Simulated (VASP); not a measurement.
# GaN, NMR shieldings and orbital susceptibility: which settings are enough?

GaN, F-43m (no. 216), 2 atoms in the cell. PBE, GIPAW shieldings; PAW potentials Ga_d, N (PBE set). VASP 6.6.1.

Wanted: isotropic shielding within 3 ppm; span within 6 ppm.

POSCAR:
```
GaN
1.0
    0.0000000000      2.2535006075      2.2535006075
    2.2535006075      0.0000000000      2.2535006075
    2.2535006075      2.2535006075      0.0000000000
Ga N
1 1
Direct
    0.0000000000      0.0000000000      0.0000000000
    0.2500000000      0.2500000000      0.2500000000
```

The series start from ENCUT (eV): 600; k mesh: 7 × 7 × 7; EDIFF (eV): 1e-8; PREC: Accurate; Projectors: LREAL = F, NLSPLINE = T; LNMR_SYM_RED: yes; ALGO: Normal. Each series keeps the choices made before it, and each single choice may use up half of a tolerance.

## ENCUT (eV)

| ENCUT (eV) | Isotropic shielding, largest deviation (ppm) | Span, largest deviation (ppm) | Time (s) |
|---|---|---|---|
| 400 | 2.5 | 0.0 | 35 |
| 500 | 0.9 | 0.0 | 39 |
| 600 | 1.3 | 0.0 | 85 |
| 700 | 0.7 | 0.0 | 85 |
| 800 | 0.1 | 0.0 | 120 |
| 1000 (reference) | 0.0 | 0.0 | 147 |

## k mesh

| k mesh | Isotropic shielding, largest deviation (ppm) | Span, largest deviation (ppm) | Time (s) |
|---|---|---|---|
| 3 × 3 × 3 | 956.2 | 0.0 | 12 |
| 4 × 4 × 4 | 338.6 | 0.0 | 19 |
| 5 × 5 × 5 | 148.0 | 0.0 | 26 |
| 6 × 6 × 6 | 71.5 | 0.0 | 43 |
| 7 × 7 × 7 | 35.9 | 0.0 | 39 |
| 9 × 9 × 9 | 8.4 | 0.0 | 88 |
| 11 × 11 × 11 (reference) | 0.0 | 0.0 | 129 |

## EDIFF (eV)

| EDIFF (eV) | Isotropic shielding, largest deviation (ppm) | Span, largest deviation (ppm) | Time (s) |
|---|---|---|---|
| 0.0001 | 19.5 | 0.0 | 71 |
| 1e-5 | 9.5 | 0.0 | 81 |
| 1e-6 | 4.5 | 0.0 | 114 |
| 1e-7 | 0.8 | 0.0 | 140 |
| 1e-8 | 0.1 | 0.0 | 129 |
| 1e-9 (reference) | 0.0 | 0.0 | 119 |

## PREC

| PREC | Isotropic shielding, largest deviation (ppm) | Span, largest deviation (ppm) | Time (s) |
|---|---|---|---|
| Accurate | 0.0 | 0.0 | 140 |
| Normal | 0.0 | 0.0 | 82 |

## Projectors

| Projectors | Isotropic shielding, largest deviation (ppm) | Span, largest deviation (ppm) | Time (s) |
|---|---|---|---|
| LREAL = F, NLSPLINE = T | 0.0 | 0.0 | 82 |
| LREAL = Auto | 0.3 | 0.0 | 107 |
| LREAL = F, NLSPLINE = F | 0.2 | 0.0 | 104 |

## LNMR_SYM_RED

| LNMR_SYM_RED | Isotropic shielding, largest deviation (ppm) | Span, largest deviation (ppm) | Time (s) |
|---|---|---|---|
| yes | 0.0 | 0.0 | 82 |
| no | 0.0 | 0.0 | 123 |

## ALGO

| ALGO | Isotropic shielding, largest deviation (ppm) | Span, largest deviation (ppm) | Time (s) |
|---|---|---|---|
| Normal | 0.0 | 0.0 | 82 |
| Fast | 0.1 | 0.0 | 117 |
| All | 0.1 | 0.0 | 112 |

## Question

The rows run from the loosest to the tightest (no order: PREC, projectors, LNMR_SYM_RED, ALGO). For each series: choose the loosest value from which every tighter one stays within half of the tolerance; where there is no order, keep the first row unless others stay within half of the tolerance and take at least 30 % less time, and then take the fastest.

## Answer

- ENCUT (eV): 500
- k mesh: 11 × 11 × 11, the tightest run, since the next looser one is off by more than half of the tolerance (convergence isn't shown beyond it)
- EDIFF (eV): 1e-7
- PREC: Normal
- Projectors: LREAL = F, NLSPLINE = T
- LNMR_SYM_RED: yes
- ALGO: Normal

## All choices together

| Input | Isotropic shielding, largest deviation (ppm) | Span, largest deviation (ppm) | Time (s) |
|---|---|---|---|
| defaults but for LCHIMAG, on a 6 × 6 × 6 mesh (naive) | 72.0 | 0.0 | 8.7 |
| chosen settings | 0.7 | 0.0 | 82 |
| reference settings throughout | 0.0 | 0.0 | 509 |

The chosen settings stay within the tolerance of the reference run, but the reference itself isn't shown to be converged in: k mesh.

Values of the reference run: Isotropic shielding: 1358, 116.5 ppm; Span: 0, 0 ppm.

## The input

INCAR:
```
SYSTEM = GaN
  GGA = PE
  PREC = Normal
  ENCUT = 500
  EDIFF = 1E-7
  LREAL = .False.
  LASPH = .True.
  ALGO = Normal
  NELM = 120
  LWAVE = .False.
  LCHARG = .False.
  LCHIMAG = .True.
  LNMR_SYM_RED = .True.
  NLSPLINE = .True.
  ISMEAR = 0
  SIGMA = 0.01
  KPAR = 2
```

KPOINTS:
```
Automatic mesh
0
Gamma
  11 11 11
  0 0 0
```

Commands:
```
cat potpaw_PBE.64/Ga_d/POTCAR potpaw_PBE.64/N/POTCAR > POTCAR
mpirun -np 2 vasp_std > vasp.out
```

Limits: The pGv and vGv forms of the susceptibility differ by more than 5 %, and the shieldings take over part of that uncertainty through the G = 0 term.

The chosen input took VASP 6.6.1 82 s on 2 cores (Intel Xeon Platinum 8488C (Sapphire Rapids)), a shared host.

## An input that fails: smearing meant for metals

It runs to its end, but against the unchanged starting input it is off by 19788.2 ppm in the isotropic shielding, 0.0 ppm in the span.

Changes against the starting input:
```
- ISMEAR = 0
- SIGMA = 0.01
+ ISMEAR = 2
+ SIGMA = 2.0
```
